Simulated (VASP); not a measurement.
A run of VASP 6.6.1 is set up as follows.

The input INCAR:

```
SYSTEM = Li
ALGO     = Normal         ! electronic algorithm
EDIFF    = 1E-6           ! SCF threshold, eV
ENCUT    = 520            ! plane-wave cutoff, eV
GGA      = CA             ! functional
ISIF     = 2              ! what is computed and relaxed
ISMEAR   = -1             ! smearing method
LASPH    = .TRUE.         ! aspherical terms in the spheres
LCHARG   = .FALSE.        ! write CHGCAR
LREAL    = .FALSE.        ! projectors in reciprocal space
LWAVE    = .FALSE.        ! write WAVECAR
NBANDS   = 8              ! bands
NELM     = 80             ! most SCF steps
PREC     = Accurate       ! precision mode
SIGMA    = 0.08           ! smearing width, eV
```

The input KPOINTS:

```
k-points
0
G
  16 16 16
  0 0 0
```

File POSCAR:

```
Li
1.0
    0.0000000000      2.2000849017      2.1018273648
    2.2000849017      0.0000000000      2.1018273648
    2.2000849017      2.2000849017      0.0000000000
Li
1
Direct
    0.0000000000      0.0000000000      0.0000000000
```

Potentials or basis: VASP PAW LDA potentials, release 64 (Li_sv).

Command:

```bash
$ cat potpaw_LDA.64/Li_sv/POTCAR > POTCAR
$ mpirun -np 1 vasp_std > vasp.out
```

Question: Predict the band gap on the k mesh.

Answer: None (metal or under the smearing width).

Run time: the LDA single point behind this took 17 s of wall time on one MPI rank of AMD EPYC 9R45 (Zen 5). The host was shared with other jobs.
